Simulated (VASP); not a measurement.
# KBrF4 (I4/mcm) in VASP: single point with PBE

Aim: the single point of KBrF4 with PBE.

All numbers are computed with VASP 6.6.1; they aren't measurements. Logs are shortened: lines on timing, memory, paths and dates and some standing lists are left out, and cuts for length are marked.

**1. The cell of the first run**

Symmetry: I4/mcm, No. 140, tetragonal system. The conventional cell has a = 6.181 Å, b = 6.181 Å, c = 11.197 Å, α = 90.00°, β = 90.00°, γ = 90.00°. Br (site symmetry mmm) has 4 F at 1.92 Å within 2.5 Å. K (site symmetry 422) has 8 F at 2.75 Å within 3.6 Å. Within 2.5 Å of F (site symmetry m) lie 1 Br at 1.92 Å.

**2. Single point, PBE**

Contents of INCAR:

```
ALGO = Fast
EDIFF = 1E-7
ENCUT = 520
GGA = PE
ISIF = 2
ISMEAR = -1
LASPH = True
LCHARG = True
LELF = True
LREAL = False
LVHAR = True
LWAVE = False
NBANDS = 56
NELM = 100
PREC = Accurate
SIGMA = 0.1
```

Contents of KPOINTS:

```
k-points
0
Gamma
  5 5 5
```

Contents of POSCAR:

```
KBrF4
1.0
    0.0000000000      6.1806970000      0.0000000000
    6.1806970000      0.0000000000      0.0000000000
    3.0903490000      3.0903490000     -5.5986380000
Br K F
2 2 8
Direct
    0.5000000000      0.0000000000      0.0000000000
    0.0000000000      0.5000000000      0.0000000000
    0.7500000000      0.7500000000      0.5000000000
    0.2500000000      0.2500000000      0.5000000000
    0.5339700000      0.0339700000      0.2422200000
    0.0339700000      0.2238100000      0.2422200000
    0.2238100000      0.7238100000      0.2422200000
    0.7238100000      0.5339700000      0.2422200000
    0.9660300000      0.7761900000      0.7577800000
    0.4660300000      0.9660300000      0.7577800000
    0.2761900000      0.4660300000      0.7577800000
    0.7761900000      0.2761900000      0.7577800000
```

Potentials or basis: VASP PAW PBE potentials, release 64 (Br, K_sv, F).

Started as:

```sh
$ cat potpaw_PBE.64/Br/POTCAR potpaw_PBE.64/K_sv/POTCAR potpaw_PBE.64/F/POTCAR > POTCAR
$ mpirun -np 1 vasp_std > vasp.out
```

OUTCAR:

```text
EDIFF = 1E-7
   ENCUT = 520
   GGA = PE
   ISIF = 2
   ISMEAR = -1
   LASPH = True
   LREAL = False
   NELM = 100
   PREC = Accurate

 ion  position               nearest neighbor table
   1  0.500  0.000  0.000-   7 1.92  12 1.92  10 1.92   5 1.92
   2  0.000  0.500  0.000-   6 1.92   8 1.92   9 1.92  11 1.92
   3  0.750  0.750  0.500-   6 2.75  11 2.75   7 2.75  12 2.75   5 2.75  10 2.75   9 2.75   8 2.75

   4  0.250  0.250  0.500-   8 2.75   9 2.75   7 2.75  12 2.75  10 2.75   5 2.75  11 2.75   6 2.75

   5  0.534  0.034  0.242-   1 1.92   3 2.75   4 2.75
   6  0.034  0.224  0.242-   2 1.92   3 2.75   4 2.75
   7  0.224  0.724  0.242-   1 1.92   3 2.75   4 2.75
   8  0.724  0.534  0.242-   2 1.92   4 2.75   3 2.75
   9  0.966  0.776  0.758-   2 1.92   4 2.75   3 2.75
  10  0.466  0.966  0.758-   1 1.92   3 2.75   4 2.75
  11  0.276  0.466  0.758-   2 1.92   3 2.75   4 2.75
  12  0.776  0.276  0.758-   1 1.92   3 2.75   4 2.75

  LATTYP: Found a body centered tetragonal cell.
 ALAT       =     6.1806970000
 C/A-ratio  =     1.8116526340

  Lattice vectors:

 A1 = (  -3.0903490000,   3.0903480000,   5.5986380000)
 A2 = (   3.0903480000,  -3.0903490000,   5.5986380000)
 A3 = (   3.0903490000,   3.0903490000,  -5.5986380000)

Analysis of symmetry for initial positions (statically):
=====================================================================
 Subroutine PRICEL returns:
 Original cell was already a primitive cell.

 Routine SETGRP: Setting up the symmetry group for a
 body centered tetragonal supercell.

 Subroutine GETGRP returns: Found 16 space group operations
 (whereof  8 operations were pure point group operations)
 out of a pool of 16 trial point group operations.

The static configuration has the point symmetry C_4h.
 The point group associated with its full space group is D_4h.

Analysis of symmetry for dynamics (positions and initial velocities):
=====================================================================
 Subroutine PRICEL returns:
 Original cell was already a primitive cell.

 Routine SETGRP: Setting up the symmetry group for a
 body centered tetragonal supercell.

 Subroutine GETGRP returns: Found 16 space group operations
 (whereof  8 operations were pure point group operations)
 out of a pool of 16 trial point group operations.

The dynamic configuration has the point symmetry C_4h.
 The point group associated with its full space group is D_4h.

 Subroutine INISYM returns: Found 16 space group operations
 (whereof  8 operations are pure point group operations),
 and found     1 'primitive' translations

----------------------------------------------------------------------------------------

                                     Primitive cell

  volume of cell :     213.8737

  direct lattice vectors                    reciprocal lattice vectors
     0.000000000  6.180697000  0.000000000     0.000000000  0.161794050  0.089307450
     6.180697000  0.000000000  0.000000000     0.161794050  0.000000000  0.089307450
     3.090349000  3.090349000 -5.598638000     0.000000000  0.000000000 -0.178614870

  length of vectors
     6.180697000  6.180697000  7.102482759     0.184805669  0.184805669  0.178614870

  position of ions in fractional coordinates (direct lattice)
     0.500000000  0.000000000  0.000000000
     0.000000000  0.500000000  0.000000000
     0.750000000  0.750000000  0.500000000
     0.250000000  0.250000000  0.500000000
     0.533970000  0.033970000  0.242220000
     0.033970000  0.223810000  0.242220000
     0.223810000  0.723810000  0.242220000
     0.723810000  0.533970000  0.242220000
     0.966030000  0.776190000  0.757780000
     0.466030000  0.966030000  0.757780000
     0.276190000  0.466030000  0.757780000
     0.776190000  0.276190000  0.757780000

  ion indices of the primitive-cell ions
   primitive index   ion index
                 1           1
                 2           2
                 3           3
                 4           4
                 5           5
                 6           6
                 7           7
                 8           8
                 9           9
                10          10
                11          11
                12          12

----------------------------------------------------------------------------------------

 KPOINTS: k-points

Automatic generation of k-mesh.
 Grid dimensions read from file:
 generate k-points for:    5    5    5

 Generating k-lattice:

  Cartesian coordinates                     Fractional coordinates (reciprocal lattice)
     0.000000000  0.032358810  0.017861490     0.200000000  0.000000000 -0.000000000
     0.032358810  0.000000000  0.017861490     0.000000000  0.200000000 -0.000000000
     0.000000000  0.000000000 -0.035722974     0.000000000  0.000000000  0.200000000

  Length of vectors
     0.036961134  0.036961134  0.035722974

  Shift w.r.t. Gamma in fractional coordinates (k-lattice)
     0.000000000  0.000000000  0.000000000

 Subroutine IBZKPT returns following result:
 ===========================================

 Found     18 irreducible k-points:

 Following reciprocal coordinates:
            Coordinates               Weight
  0.000000  0.000000  0.000000      1.000000
  0.200000  0.000000 -0.000000      8.000000
  0.400000  0.000000  0.000000      8.000000
  0.200000  0.200000 -0.000000      8.000000
  0.400000  0.200000  0.000000     16.000000
 -0.400000  0.200000 -0.000000     16.000000
[... 10 lines left out ...]
  0.000000  0.000000  0.400000      2.000000
 -0.200000  0.000000  0.400000      4.000000
   k-points           NKPTS =     18   k-points in BZ     NKDIM =     18   number of bands    NBANDS=     56
   number of dos      NEDOS =    301   number of ions     NIONS =     12
   total plane-waves  NPLWV = 124416
   dimension x,y,z NGX =    48 NGY =   48 NGZ =   54
   dimension x,y,z NGXF=    96 NGYF=   96 NGZF=  108
   ions per type =               2   2   8
   NGX,Y,Z   is equivalent  to a cutoff of  12.91, 12.91, 12.64 a.u.
   NGXF,Y,Z  is equivalent  to a cutoff of  25.82, 25.82, 25.28 a.u.
 SYSTEM =  unknown system
   PREC   = accura    normal or accurate (medium, high low for compatibility)
   ISTART =      0    job   : 0-new  1-cont  2-samecut
   ICHARG =      2    charge: 1-file 2-atom 10-const
   ISPIN  =      1    spin polarized calculation?
   LNONCOLLINEAR =      F non collinear calculations
   LSORBIT =      F    spin-orbit coupling
   LASPH  =      T    aspherical Exc in radial PAW
   ENCUT  =  520.0 eV  38.22 Ry    6.18 a.u.  11.49 11.49 13.21*2*pi/ulx,y,z
   NELM   =    100;   NELMIN=  2; NELMDL= -5     # of ELM steps
   EDIFF  = 0.1E-06   stopping-criterion for ELM
   LREAL  =      F    real-space projection
   EDIFFG = 0.1E-05   stopping-criterion for IOM
   NSW    =      0    number of steps for IOM
   IBRION =     -1    ionic relax: 0-MD 1-quasi-New 2-CG
   NFREE  =      0    steps in history (QN), initial steepest desc. (CG)
   ISIF   =      2    stress and relaxation
   ISYM   =      2    0-nonsym 1-usesym 2-fastsym
   POTIM  = 0.5000    time-step for ionic-motion
   TEBEG  =    0.0;   TEEND  =   0.0 temperature during run
   PSTRESS=    0.0 pullay stress
   NELECT =      88.0000    total number of electrons
   NUPDOWN=      -1.0000    fix difference up-down
   EMIN   =  10.00;   EMAX   =-10.00  energy-range for DOS
   EFERMI =   0.00;   METHOD = LEGACY
   ISMEAR =    -1;   SIGMA  =   0.10  broadening in eV -4-tet -1-fermi 0-gaus
   EFERMI_NEDOS =   21; number of points for ismear=-14 and -15
   IALGO  =     68    algorithm
   IMIX   =      4    mixing-type and parameters
     AMIX     =   0.40;   BMIX     =  1.00
     AMIX_MAG =   1.60;   BMIX_MAG =  1.00
  volume/ion in A,a.u.               =      17.82       120.27
  Fermi-wavevector in a.u.,A,eV,Ry     =   1.217634  2.300994 20.172427  1.482632
  Thomas-Fermi vector in A             =   2.352947
   LORBIT       =      0    0 simple, 1 ext, 2 COOP (PROOUT), +10 PAW based schemes
   GGA     = PE    functional components
   LHFCALC =     F    Hartree Fock is set to
   AEXX    =    0.0000 exact exchange contribution
   IVDW    =     0    specifies the selected vdW correction
   LEPSILON=     F    determine dielectric tensor
   LRPA    =     F    only Hartree local field effects (RPA)
 non-spin polarized calculation
 RMM-DIIS sequential band-by-band and
  energy-cutoff  :      520.00
  volume of cell :      213.87
 maximum number of plane-waves:      5793
 NGX is ok and might be reduce to    48
   NGX = 23   NGY = 23   NGZ = 27

 number of electron      88.0000007 magnetization

 Free energy of the ion-electron system (eV)
  ---------------------------------------------------
  ext. energy  EPLUGINS =         0.00000000
  ---------------------------------------------------
  free energy    TOTEN  =       -40.00911736 eV

  energy without entropy =      -40.00911719  energy(sigma->0) =      -40.00911727

 E-fermi :   0.2256     XC(G=0):  -8.2569

 val. band max:       -1.5820905422   @ k =   0.0000   0.0000   0.0000
 cond. band min:       1.7536285361   @ k =   0.0000   0.0000   0.4000
 fundamental gap:      3.3357190783
 Fermi energy:         0.2255933445

 k-point     1 :       0.0000    0.0000    0.0000
  band No.  band energies     occupation
      1     -28.3516      2.00000
      2     -28.3313      2.00000
      3     -24.2036      2.00000
      4     -24.0746      2.00000
      5     -23.3457      2.00000
      6     -23.3058      2.00000
[... 1051 lines left out ...]
     55       9.2509      0.00000
     56       9.3232      0.00000

------------------------ aborting loop because EDIFF is reached ----------------------------------------

  FORCE on cell =-STRESS in cart. coord.  units (eV):
  Direction    XX          YY          ZZ          XY          YZ          ZX
  --------------------------------------------------------------------------------------
  -------------------------------------------------------------------------------------
  Total        2.6659919      2.6659919      3.6419289      0.0000000     -0.0000003     -0.0000003
  in kB       19.9715661     19.9715661     27.2825366      0.0000000     -0.0000024     -0.0000024
  external PRESSURE =      22.4085562 kB  Pullay stress =       0.0000000 kB

 VOLUME and BASIS-vectors are now :
 -----------------------------------------------------------------------------
  energy-cutoff  :      520.00
  volume of cell :      213.87
      direct lattice vectors                 reciprocal lattice vectors
     0.000000000  6.180697000  0.000000000     0.000000000  0.161794050  0.089307450
     6.180697000  0.000000000  0.000000000     0.161794050  0.000000000  0.089307450
     3.090349000  3.090349000 -5.598638000     0.000000000  0.000000000 -0.178614870

 POSITION                                       TOTAL-FORCE (eV/Angst)
 -----------------------------------------------------------------------------------
      0.00000      3.09035      0.00000         0.000000      0.000000     -0.000000
      3.09035      0.00000      0.00000         0.000000      0.000000     -0.000000
      6.18070      6.18070     -2.79932         0.000000      0.000000     -0.000000
      3.09035      3.09035     -2.79932         0.000000      0.000000     -0.000000
      0.95850      4.04885     -1.35610         0.146596      0.146596     -0.217416
      2.13185      0.95850     -1.35610        -0.146596      0.146596     -0.217416
      5.22219      2.13185     -1.35610        -0.146596     -0.146596     -0.217416
      4.04885      5.22219     -1.35610         0.146596     -0.146596     -0.217416
      7.13920      8.31254     -4.24254         0.146596     -0.146596      0.217416
      8.31254      5.22219     -4.24254        -0.146596     -0.146596      0.217416
      5.22219      4.04885     -4.24254        -0.146596      0.146596      0.217416
      4.04885      7.13920     -4.24254         0.146596      0.146596      0.217416
 -----------------------------------------------------------------------------------
    total drift:                               -0.000000      0.000000      0.000000

  FREE ENERGIE OF THE ION-ELECTRON SYSTEM (eV)
  ---------------------------------------------------
  free  energy   TOTEN  =       -40.0091173597 eV

  energy  without entropy=      -40.0091171897  energy(sigma->0) =      -40.00911727
```

It took 9.6 min on 1 thread of Intel Xeon Platinum 8375C at 2.90GHz (Ice Lake), shared host; peak memory 0.44 GiB.

Results:

```
Free energy            : -40.0091 eV
Pressure               : 2.2 GPa
Largest force          : 0.300 eV/Å
Band gap on the k mesh : 3.34 eV (least direct gap 3.36 eV)
```

Forces on the atoms (eV/Å):
```
Br   0.000  0.000  0.000
Br   0.000  0.000  0.000
K    0.000  0.000  0.000
K    0.000  0.000  0.000
F    0.147  0.147 -0.217
F   -0.147  0.147 -0.217
F   -0.147 -0.147 -0.217
F    0.147 -0.147 -0.217
F    0.147 -0.147  0.217
F   -0.147 -0.147  0.217
F   -0.147  0.147  0.217
F    0.147  0.147  0.217
```

A k mesh can miss the band edges. As with any semilocal functional, this PBE gap is likely too small.
